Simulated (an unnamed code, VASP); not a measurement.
**BaMn2P2 in two plane-wave programs**

One calculation is typed for both programs; each brings its own data sets and cutoff. How far apart do they land? The cell is taken from a series of runs on this material, whose earlier steps may have relaxed or scaled it; both programs get it as it stands.

Program: the unnamed code. Level of theory: plane waves, with VASP 6.6.1 beside it; single point at PBE and single point at LDA. Results are calculated unless marked as measured.

## 1. Starting point

The structure is tetragonal, space group I4/mmm (No. 139). The conventional cell has a = 4.037 Å, b = 4.037 Å, c = 13.061 Å, α = 90.00°, β = 90.00°, γ = 90.00°. Ba has 8 P at 3.41 Å nearest. Nearest to Mn lie 4 P at 2.46 Å. Nearest to P lie 4 Mn at 2.46 Å and 4 Ba at 3.41 Å. Farther neighbours are not listed.

## 2. The unnamed code: single point, PBE

The unnamed code runs on its default PAW (the set named soft_2) files.

A single point gives forces, pressure and levels at one fixed geometry, so differences don't come from the geometry; what else differs is listed under the comparison.

Contents of input.yaml:

```yaml
crystal:
  lattice:
    - [-2.0185, 2.0185, 6.5305]
    - [2.0185, -2.0185, 6.5305]
    - [2.0185, 2.0185, -6.5305]
  atoms:
    - { symbol: Ba, position: [0.0, 0.0, 0.0] }
    - { symbol: Mn, position: [0.25, 0.75, 0.5], spin: 4.8 }
    - { symbol: Mn, position: [0.75, 0.25, 0.5], spin: -4.8 }
    - { symbol: P, position: [0.643, 0.643, 0.0] }
    - { symbol: P, position: [0.357, 0.357, 0.0] }
hamiltonian:
  xc: pbe
  pseudopotentials: { kind: paw }
magnetization:
  spin_polarized: true
kpoints:
  mp_grid: { grid: [10, 10, 10] }
scf:
  occupations: { method: gaussian, width: 0.05 }
  n_extra_bands: 11
output:
  forces: true
  stress: true
  eigenvalues: true
  write_density: true
  write_potential: true
  elf: true
  volumetric_format: npy
```

On the command line:

```console
> dft run input.yaml --threads 2 --pin off --max-ram 4608MiB --backend cpu --events-out ev --progress --plain --runs-dir out
```

Numbers of over 12 decimals in the logs are rounded to 6 here.

The log of the run:

```text
basis.fft_grid_basis auto: the FFT boxes are laid along the combinations [[1, -1, 0], [0, 1, 0], [1, 0, 1]] of the cell's own vectors, 5.709, 7.127 and 4.037 Å long. The dense box has 40×48×27 points. Along the cell's own vectors, as sized, it would have 48×48×48, 2.13 times as many. Of the 8 symmetry operations that the crystal satisfies within crystal.symmetry.tolerance (time reversal apart; of a slab, those that k [...]
scf.n_extra_bands = 11 over 25 filled bands (N_el = 50.0): the run solves 36 bands
Engine: dft, aarch64-unknown-linux-gnu
Pseudopotentials: kind: paw
Pseudopotential: Ba, paw, valence charge 10, recommended cutoff 420 eV (normal), Ba.paw
Pseudopotential: Mn, paw, valence charge 15, recommended cutoff 420 eV (normal), Mn.paw
Pseudopotential: P, paw, valence charge 5, recommended cutoff 420 eV (normal), P.paw
Functional definition: PBE
  parameter kappa = 0.804
  parameter beta = 0.066725
  exchange = pbe_x(kappa = kappa, mu = beta*pi^2/3)
  correlation = pbe_c(beta = beta)
Crystal: 5 atoms, lattice volume = 106.430 Å³
Basis set: ecut = 420 eV, 2073 PW (Γ), FFT grids on a1−a2, a2, a1+a3, exchange–correlation on 80×96×54 points (8 copies of the dense FFT grid, shifted against one another)
Bands: 36, of which v1, the nominal top of the filled ones, is band 25 counted from 1 (24 counted from 0)
Symmetry: 8 space group operations
Space group: I-4m2 (ITA 119), of the structure as read, at distance tolerance 4.7e-5 Å
Magnetic group: BNS 139.538 (UNI 1198), of the structure as read, at distance tolerance 4.7e-5 Å
k-points: 102 of 1000 (time reversal used)
Non-local potential: Ba, projectors of the file, l = 0: 3, l = 1: 2, l = 2: 2, l = 3: 2
Non-local potential: Mn, projectors of the file, l = 0: 3, l = 1: 2, l = 2: 3, l = 3: 1
Non-local potential: P, projectors of the file, l = 0: 2, l = 1: 2, l = 2: 2
PAW form: soft (Blöchl's): semilocal exchange-correlation on the pseudo side does not see the compensation charge
PAW one-centre angular grid: Ba, 194 points (default); XC on 64 Gauss nodes
PAW one-centre angular grid: Mn, 590 points (default); XC on 64 Gauss nodes
PAW one-centre angular grid: P, 110 points (default); XC on 64 Gauss nodes
Initial density: superposition of atomic densities (chi_scale 0.1, normalization cell, long waves kept (reshape's long-wave potential 0.04 eV rms))
Starting moments: Σ|m| = 9.6 μB on 2 of 5 sites
Starting magnetic order: antiferromagnet; an inversion exchanges its spin sublattices: spin-degenerate at every k-point
Initial wavefunctions: pseudopotential atomic-orbital guess
Functional: x = pbe(κ = 0.804, μ = 0.219515), c = pbe(β = 0.066725)
SCF iter   1: F=—  HF=-15263.068545 eV  |F-HF|=—  |Δ(HF+E_count)|=         —  Δρ=5.21e-2 (↑5.21e-2 ↓5.21e-2)  dr2=3.67e0  dr2_m=2.29e0  M=0.000 μB ∫|m|=7.664 μB  β_m=0.30  ethr=3.10e-3  ⟨swp⟩=9.9  Hψ=42139  notcnv=0  defer=103
Mixer restart at iter 1: flushing history
preconditioner: auto → Kerker (q_TF=auto, 2.406 Å⁻¹)  [metal: Δε(μ)=0.002 eV  Ē_g=8.451 eV  σ=0.050 eV  W_gap=0.02  n_scr=32 (ndim 8)  ℏωp=20.4 eV  f_vac=0.000  D(μ)=2.06/eV (n_scr^D=10)]
spin=Collinear: Kerker preconditioning applied to the charge; magnetization (m = ρ↑ − ρ↓) channel mixes plain (no charge-response kernel on spin).
SCF iter   2: F=—  HF=-15262.057338 eV  |F-HF|=—  |Δ(HF+E_count)|=    1.01e0  Δρ=2.84e-2 (↑2.84e-2 ↓2.84e-2)  dr2=1.12e0  dr2_m=7.01e-1  M=0.000 μB ∫|m|=7.863 μB  β_m=0.45  ethr=3.10e-3  ⟨swp⟩=3.1  Hψ=11536  notcnv=0  defer=1019
preconditioner: auto → Resta (q_TF=auto, 2.406 Å⁻¹)  ε∞=6.8  [insulator: Δε(μ)=0.059 eV  Ē_g=8.435 eV  σ=0.050 eV  W_gap=0.57  n_scr=32 (ndim 8)  ℏωp=20.4 eV  f_vac=0.000  D(μ)=0.56/eV (n_scr^D=2)  ε∞_Penn≈6.8]
spin=Collinear: Resta preconditioning applied to the charge; magnetization (m = ρ↑ − ρ↓) channel mixes plain (no charge-response kernel on spin).
SCF iter   3: F=—  HF=-15262.201219 eV  |F-HF|=—  |Δ(HF+E_count)|=   1.44e-1  Δρ=1.59e-2 (↑1.59e-2 ↓1.59e-2)  dr2=1.27e-1  dr2_m=2.27e-1  M=-0.000 μB ∫|m|=7.719 μB  β_m=0.59  ethr=2.25e-3  ⟨swp⟩=3.2  Hψ=11345  notcnv=0  defer=1020
SCF iter   4: F=—  HF=-15262.457821 eV  |F-HF|=—  |Δ(HF+E_count)|=   2.57e-1  Δρ=5.14e-3 (↑5.12e-3 ↓5.14e-3)  dr2=4.71e-2  dr2_m=2.15e-2  M=0.000 μB ∫|m|=7.539 μB  β_m=0.80  ethr=2.55e-4  ⟨swp⟩=3.0  Hψ=14402  notcnv=0  defer=1020
SCF iter   5: F=—  HF=-15262.446400 eV  |F-HF|=—  |Δ(HF+E_count)|=   1.14e-2  Δρ=2.68e-3 (↑2.68e-3 ↓2.66e-3)  dr2=2.66e-2  dr2_m=5.11e-4  M=-0.000 μB ∫|m|=7.514 μB  β_m=0.78  ethr=9.41e-5  ⟨swp⟩=2.9  Hψ=13615  notcnv=0  defer=1034
SCF iter   6: F=—  HF=-15262.452229 eV  |F-HF|=—  |Δ(HF+E_count)|=   5.83e-3  Δρ=6.32e-4 (↑5.93e-4 ↓6.32e-4)  dr2=1.42e-3  dr2_m=7.10e-6  M=0.000 μB ∫|m|=7.536 μB  β_m=0.89  ethr=5.31e-5  ⟨swp⟩=2.1  Hψ=10650  notcnv=0  defer=1034
SCF iter   7: F=—  HF=-15262.452782 eV  |F-HF|=—  |Δ(HF+E_count)|=   5.53e-4  Δρ=3.89e-4 (↑3.89e-4 ↓2.64e-4)  dr2=4.33e-4  dr2_m=6.13e-6  M=-0.000 μB ∫|m|=7.541 μB  β_m=0.75  ethr=2.85e-6  ⟨swp⟩=2.1  Hψ=10447  notcnv=0  defer=1034
SCF iter   8: F=—  HF=-15262.452760 eV  |F-HF|=—  |Δ(HF+E_count)|=   2.19e-5  Δρ=1.38e-4 (↑1.05e-4 ↓1.38e-4)  dr2=6.09e-5  dr2_m=8.32e-7  M=0.000 μB ∫|m|=7.541 μB  β_m=0.67  ethr=8.66e-7  ⟨swp⟩=2.2  Hψ=11676  notcnv=0  defer=1034
SCF iter   9: F=—  HF=-15262.452763 eV  |F-HF|=—  |Δ(HF+E_count)|=   3.16e-6  Δρ=2.91e-5 (↑2.33e-5 ↓2.91e-5)  dr2=2.03e-6  dr2_m=1.45e-7  M=-0.000 μB ∫|m|=7.542 μB  β_m=0.84  ethr=1.22e-7  ⟨swp⟩=2.2  Hψ=11821  notcnv=0  defer=1034
SCF iter  10: F=—  HF=-15262.452764 eV  |F-HF|=—  |Δ(HF+E_count)|=   1.05e-6  Δρ=1.07e-5 (↑9.92e-6 ↓1.07e-5)  dr2=4.08e-7  dr2_m=2.76e-8  M=-0.000 μB ∫|m|=7.542 μB  β_m=0.92  ethr=4.06e-9  ⟨swp⟩=2.0  Hψ=12021  notcnv=0  defer=1034
SCF iter  11: F=—  HF=-15262.452764 eV  |F-HF|=—  |Δ(HF+E_count)|=   1.60e-8  Δρ=3.06e-6 (↑2.28e-6 ↓3.06e-6)  dr2=3.23e-8  dr2_m=4.49e-10  M=-0.000 μB ∫|m|=7.542 μB  β_m=0.96  ethr=8.16e-10  ⟨swp⟩=2.4  Hψ=10722  notcnv=0  defer=1034
SCF iter  12: F=-15262.452764 eV  HF=-15262.452764 eV  |F-HF|=2.84e-9  |Δ(HF+E_count)|=   1.18e-9  Δρ=8.20e-7 (↑8.10e-7 ↓8.20e-7)  dr2=3.28e-9  dr2_m=7.21e-12  M=0.000 μB ∫|m|=7.542 μB  ethr=6.46e-11  ⟨swp⟩=16.6  Hψ=69692  notcnv=0
SCF 1 converged in 12 iterations: F = -15262.452764 eV  dr2 = 3.28e-9
  greatest PAW one-centre occupation: 1.001 electrons in one spin orbital (limit 2), on the Mn atom at site 2 (counted from 0), in its partial waves of l = 1
SCF converged after 12 iterations
Magnetization: 0.0000 μB (25.0000 up, 25.0000 down)
Absolute magnetization: 7.5422 μB (∫|ρ↑−ρ↓|, with the PAW one-centre terms)
Spin contamination: 3.6376 ħ² per cell (⟨S²⟩ above its minimum at these occupations)
Per-site moments (μB) at R_I (Å): [(1.0770389893582066e-7, 1.407168), (3.297778, 1.012721), (-3.297779, 1.012721), (1.3156733544968247e-6, 1.012721), (1.3156733544574993e-6, 1.012721)]
Free energy (F): -15262.452764 eV
Harris-Foulkes:  -15262.452764 eV  (|F-HF|=2.84e-9)
Internal energy: -15262.452732 eV  (E = F + TS)
E sigma→0 (E₀):  -15262.452748 eV
Entropy (-TS):   -0.000032 eV (-0.006 meV/atom)
Fermi energy:    10.417979 eV
--- Per-component energies (eV) ---
  E_band       = -609.281181
  E_kinetic    = 913.028604
  E_local      = -6459.096582  (includes V_loc(G=0)·N_el)
  E_nonlocal   = 615.785232
  E_hartree    = 2761.889278
  E_xc         = -517.233400
  E_vxc        = -546.532169  (∫ρ·V_xc dr)
  E_paw        = -8970.026614  (= ΣΔE_a)
  E_vpaw       = -656.245865  (= ΣTr[D̂ρ^β])
  E_aug_tail   = -0.000014  (compensation charges beyond the density's cutoff)
  E_ewald      = -3606.799236
  E_smearing   = -0.000032  (= −TS)
  E_closure    = 0.000000  (closes the sum)
  Σ components = -15262.452764   (vs F -15262.452764, Δ=0.00e0)
--- Forces (eV/Å), atoms counted from 1 ---
  atom   1  Ba    -0.00000000     0.00000000    -0.00000000
  atom   2  Mn    -0.00000000     0.00000000     0.00000000
  atom   3  Mn     0.00000000     0.00000000     0.00000000
  atom   4  P      0.00000000     0.00000000     0.74485144
  atom   5  P     -0.00000000     0.00000000    -0.74485144
  max |Σ_I F_I| component: 1.49e-23 eV/Å
--- Stress (GPa, compression-positive) ---
       -3.915903       0.000000      -0.000000
        0.000000      -3.915903       0.000000
       -0.000000       0.000000      -3.487359
  P = ⅓ Tr σ = -3.7731 GPa (-37.731 kbar)
--- Band table (eV; the first three rows and the last of 204) ---
  k-point 0 ↑: bands = [... 21 lower, 8.1661, 10.2247, 10.2247, 10.3697, 10.7610, 10.8507, 11.7651, 12.3573, ... 7 higher]
  k-point 1 ↑: bands = [... 21 lower, 8.2474, 9.8121, 9.9223, 10.3057, 10.8506, 11.1213, 11.7489, 12.3494, ... 7 higher]
  k-point 2 ↑: bands = [... 21 lower, 8.2757, 9.2276, 9.5102, 10.1217, 10.7895, 11.3470, 11.7451, 11.9970, ... 7 higher]
  k-point 101 ↓: bands = [... 21 lower, 8.6156, 9.1344, 10.2829, 10.2829, 10.6463, 10.7032, 11.7683, 12.0582, ... 7 higher]
```

It took 2.8 min on 2 threads of Arm Neoverse N1, shared host; peak memory 0.82 GiB.

The column dr2 measures how far the density is from self-consistency, as an energy; F and HF (Harris–Foulkes) agree once it is small.

The run ends at a pressure of -3.77 GPa, with forces up to 0.74 eV/Å.

## 3. VASP: single point, PBE

The same cell, functional, mesh and smearing now go to VASP, with its own data sets and cutoff.

Lines of VASP's logs that name or quote its potential files are left out.

Contents of INCAR:

```
SYSTEM = BaMn2P2
PREC = Accurate
ENCUT = 400
EDIFF = 1E-06
NELM = 100
ISMEAR = 0
SIGMA = 0.05
LREAL = .FALSE.
ALGO = Normal
GGA = PE
NBANDS = 31
ISPIN = 2
MAGMOM = 0 3.3 -3.3 0 0
LASPH = .TRUE.
LMAXMIX = 4
LORBIT = 11
LWAVE = .FALSE.
LCHARG = .FALSE.
KPAR = 2
ISIF = 2
```

Contents of POSCAR:

```
BaMn2P2
1.0
   -2.0185000000      2.0185000000      6.5305000000
    2.0185000000     -2.0185000000      6.5305000000
    2.0185000000      2.0185000000     -6.5305000000
Ba Mn P
1 2 2
Direct
    0.0000000000      0.0000000000      0.0000000000
    0.2500000000      0.7500000000      0.5000000000
    0.7500000000      0.2500000000      0.5000000000
    0.6430000000      0.6430000000      0.0000000000
    0.3570000000      0.3570000000      0.0000000000
```

Contents of KPOINTS:

```
Automatic mesh
0
Gamma
10 10 10
0 0 0
```

The projector-augmented-wave data sets are Ba_sv, Mn_pv and P (PBE family, release 64).

On the command line:

```console
> mpirun -np 2 vasp_std
```

The log of the run:

```text
[banner, memory and clock lines left out]
running    2 mpi-ranks, on    1 nodes
 distrk:  each k-point on    1 cores,    2 groups
 distr:  one band on    1 cores,    1 groups

 POSCAR found type information on POSCAR BaMnP
 POSCAR found :  3 types and       5 ions
 LDA part: xc-table for (Slater+PW92), standard interpolation
 POSCAR, INCAR and KPOINTS ok, starting setup
 FFT: planning ... GRIDC
 FFT: planning ... GRID_SOFT
 FFT: planning ... GRID
 WAVECAR not read
 entering main loop
       N       E                     dE             d eps       ncg     rms          rms(c)
DAV:   1     0.388844264737E+03    0.38884E+03   -0.21194E+04 13928   0.125E+03
DAV:   2    -0.931310234791E+01   -0.39816E+03   -0.37989E+03 13791   0.364E+02
DAV:   3    -0.380268220981E+02   -0.28714E+02   -0.27657E+02 16392   0.101E+02
DAV:   4    -0.389393447079E+02   -0.91252E+00   -0.90488E+00 16850   0.163E+01
DAV:   5    -0.389685169826E+02   -0.29172E-01   -0.29156E-01 17194   0.270E+00    0.213E+01
DAV:   6    -0.482369251233E+02   -0.92684E+01   -0.12385E+02 16438   0.788E+01    0.469E+01
DAV:   7    -0.336552177707E+02    0.14582E+02   -0.73290E+01 15515   0.638E+01    0.109E+01
DAV:   8    -0.344068371943E+02   -0.75162E+00   -0.46741E+00 14882   0.101E+01    0.615E+00
DAV:   9    -0.344304074453E+02   -0.23570E-01   -0.73384E-01 18005   0.617E+00    0.346E+00
DAV:  10    -0.344574968282E+02   -0.27089E-01   -0.61222E-01 18246   0.597E+00    0.211E+00
DAV:  11    -0.344635197914E+02   -0.60230E-02   -0.74489E-02 14202   0.217E+00    0.104E+00
DAV:  12    -0.344652102928E+02   -0.16905E-02   -0.25719E-02 18351   0.115E+00    0.257E-01
DAV:  13    -0.344654337939E+02   -0.22350E-03   -0.41671E-03 16471   0.422E-01    0.112E-01
DAV:  14    -0.344654786452E+02   -0.44851E-04   -0.15613E-04 15612   0.780E-02    0.935E-02
DAV:  15    -0.344654930796E+02   -0.14434E-04   -0.13388E-04 16584   0.698E-02    0.261E-02
DAV:  16    -0.344654964545E+02   -0.33749E-05   -0.16703E-05 16039   0.270E-02    0.127E-02
DAV:  17    -0.344654966466E+02   -0.19215E-06   -0.18789E-06 11393   0.929E-03
   1 F= -.34465497E+02 E0= -.34465472E+02  d E =-.494771E-04  mag=    -0.0000
```

Parts of OUTCAR (step 3):

```text
ion  position               nearest neighbor table
   1  0.000  0.000  0.000-   4 3.41   4 3.41   4 3.41   5 3.41   4 3.41   5 3.41   5 3.41   5 3.41
                             2 3.84   3 3.84   3 3.84   2 3.84   3 3.84   2 3.84   2 3.84   3 3.84
   2  0.250  0.750  0.500-   5 2.46   4 2.46   5 2.46   4 2.46   3 2.85   3 2.85   3 2.85   3 2.85
                             1 3.84   1 3.84   1 3.84   1 3.84
   3  0.750  0.250  0.500-   5 2.46   4 2.46   5 2.46   4 2.46   2 2.85   2 2.85   2 2.85   2 2.85
                             1 3.84   1 3.84   1 3.84   1 3.84
   4  0.643  0.643  0.000-   2 2.46   3 2.46   2 2.46   3 2.46   1 3.41   1 3.41   1 3.41   1 3.41

  LATTYP: Found a body centered tetragonal cell.
 ALAT       =     4.0370000000
 C/A-ratio  =     3.2353232598

 Subroutine GETGRP returns: Found 16 space group operations
 (whereof 16 operations were pure point group operations)

The static configuration has the point symmetry D_4h.

 Found    102 irreducible k-points:

   k-points           NKPTS =    102   k-points in BZ     NKDIM =    102   number of bands    NBANDS=     31

   dimension x,y,z NGX =    48 NGY =   48 NGZ =   48
   dimension x,y,z NGXF=    96 NGYF=   96 NGZF=   96

   ENCUT  =  400.0 eV  29.40 Ry    5.42 a.u.  11.62 11.62 11.62*2*pi/ulx,y,z

   NELECT =      46.0000    total number of electrons

 k-points in reciprocal lattice and weights: Automatic mesh
   0.00000000  0.00000000  0.00000000       0.001
   0.10000000 -0.00000000  0.00000000       0.008
   0.20000000 -0.00000000  0.00000000       0.008
   0.30000000 -0.00000000  0.00000000       0.008
   0.40000000 -0.00000000  0.00000000       0.008
   0.50000000 -0.00000000  0.00000000       0.004
   0.10000000  0.10000000  0.00000000       0.008
   0.20000000  0.10000000  0.00000000       0.016
   0.30000000  0.10000000  0.00000000       0.016
[...]
-0.40000000 -0.40000000  0.40000000       0.002
   0.50000000  0.50000000  0.50000000       0.001

 average (electrostatic) potential at core
       1 -34.7351       2 -69.2622       3 -69.2622       4 -82.6475       5 -82.6475

 E-fermi :   5.5922

 spin component 1
 k-point     1 :       0.0000    0.0000    0.0000
  band No.  band energies     occupation
    ...
     19       3.1278      1.00000
     20       3.3403      1.00000
     21       5.4090      1.00000
     22       5.4090      1.00000
     23       5.5519      0.87273
     24       5.9558      0.00000
     25       5.9937      0.00000
     26       6.9395      0.00000
     27       7.6049      0.00000
     28       7.9785      0.00000
    ...

 k-point     2 :       0.1000   -0.0000    0.0000
  band No.  band energies     occupation
    ...
     19       3.2397      1.00000
     20       3.3947      1.00000
     21       5.0538      1.00000
     22       5.3551      1.00000
     23       5.4972      0.99639
     24       5.9855      0.00000
     25       6.2123      0.00000
     26       6.9300      0.00000
     27       7.5320      0.00000
     28       7.9140      0.00000
    ...

 k-point     3 :       0.2000   -0.0000    0.0000
  band No.  band energies     occupation
    ...
     19       3.4365      1.00000
     20       3.4633      1.00000
     21       4.5463      1.00000
     22       5.2007      1.00000
     23       5.2753      1.00000
     24       6.1422      0.00000
     25       6.3626      0.00000
     26       6.9362      0.00000
     27       7.5294      0.00000
     28       7.6447      0.00000
    ...

 k-point     4 :       0.3000   -0.0000    0.0000
  band No.  band energies     occupation
    ...
     19       3.4146      1.00000
     20       3.7200      1.00000
     21       4.1849      1.00000
     22       4.9780      1.00000
     23       5.0211      1.00000
     24       6.2005      0.00000
     25       6.3860      0.00000
     26       6.9534      0.00000
     27       7.4219      0.00000
     28       7.5096      0.00000
    ...

 k-point     5 :       0.4000   -0.0000    0.0000
  band No.  band energies     occupation
    ...
     19       3.3240      1.00000
     20       3.9548      1.00000
     21       3.9680      1.00000
     22       4.7427      1.00000
     23       4.8785      1.00000
     24       6.1118      0.00000
     25       6.4786      0.00000
     26       6.8583      0.00000
     27       7.3399      0.00000
     28       7.4909      0.00000
    ...

 k-point     6 :       0.5000   -0.0000    0.0000
  band No.  band energies     occupation
    ...
     19       3.2452      1.00000
     20       3.8485      1.00000
     21       4.1031      1.00000
     22       4.6111      1.00000
     23       4.8557      1.00000
     24       6.0737      0.00000
     25       6.5063      0.00000
     26       6.7940      0.00000
     27       7.2476      0.00000
     28       7.6007      0.00000
    ...

  Total       -2.5074174     -2.5074174     -2.3087509      0.0000000     -0.0000000      0.0000000
  in kB      -37.7462046    -37.7462046    -34.7555155      0.0000000     -0.0000000      0.0000000
  external PRESSURE =     -36.7493082 kB  Pullay stress =       0.0000000 kB

  energy-cutoff  :      400.00
  volume of cell :      106.43
      direct lattice vectors                 reciprocal lattice vectors
    -2.018500000  2.018500000  6.530500000     0.000000000  0.247708695  0.076563816
     2.018500000 -2.018500000  6.530500000     0.247708695  0.000000000  0.076563816
     2.018500000  2.018500000 -6.530500000     0.247708695  0.247708695  0.000000000

 POSITION                                       TOTAL-FORCE (eV/Angst)
 -----------------------------------------------------------------------------------
      0.00000      0.00000      0.00000        -0.000000     -0.000000     -0.000000
      2.01850     -0.00000      3.26525        -0.000000     -0.000000     -0.000000
     -0.00000      2.01850      3.26525        -0.000000     -0.000000     -0.000000
      0.00000      0.00000      8.39822        -0.000000     -0.000000      0.779784
      0.00000      0.00000      4.66278         0.000000      0.000000     -0.779784
 -----------------------------------------------------------------------------------
    total drift:                                0.000000     -0.000000      0.000000

  FREE ENERGIE OF THE ION-ELECTRON SYSTEM (eV)
  ---------------------------------------------------
  free  energy   TOTEN  =       -34.4654966466 eV

  energy  without entropy=      -34.4654471695  energy(sigma->0) =      -34.46547191

 total charge
# of ion       s       p       d       tot
------------------------------------------
    1        2.008   5.598   0.305   7.911
    2        0.286   6.263   5.007  11.555
    3        0.286   6.263   5.007  11.555
    4        1.025   1.488   0.000   2.513
    5        1.025   1.488   0.000   2.513
--------------------------------------------------
tot          4.629  21.099  10.318  36.047

 magnetization (x)
# of ion       s       p       d       tot
------------------------------------------
    1        0.000   0.000   0.000   0.000
    2        0.040   0.053   3.323   3.416
    3       -0.040  -0.053  -3.323  -3.416
    4        0.000   0.000   0.000   0.000
    5        0.000   0.000   0.000   0.000
--------------------------------------------------
tot          0.000   0.000   0.000   0.000

[... 1 further part left out ...]
```

The gap is under twice the smearing width, so the edge states are partly filled and the run can't tell a small gap from a semimetal. Harder data sets than Ba_sv exist (the GW ones), and pressures, volumes and forces can shift noticeably with them.

[end of part 1 of 2]

[Lines on the potential files, build, host, timing and source positions are cut from VASP's logs without a mark.]

[Logs are printed without paths, hosts, clocks, repeated set-up lines and the standing remarks that a program may print on its own settings, such as how far it seeks lower states.]

[Hosts, paths, dates, database ids (printed as entryN), source tags and the programs' standing remarks are cut or masked in the printed files.]
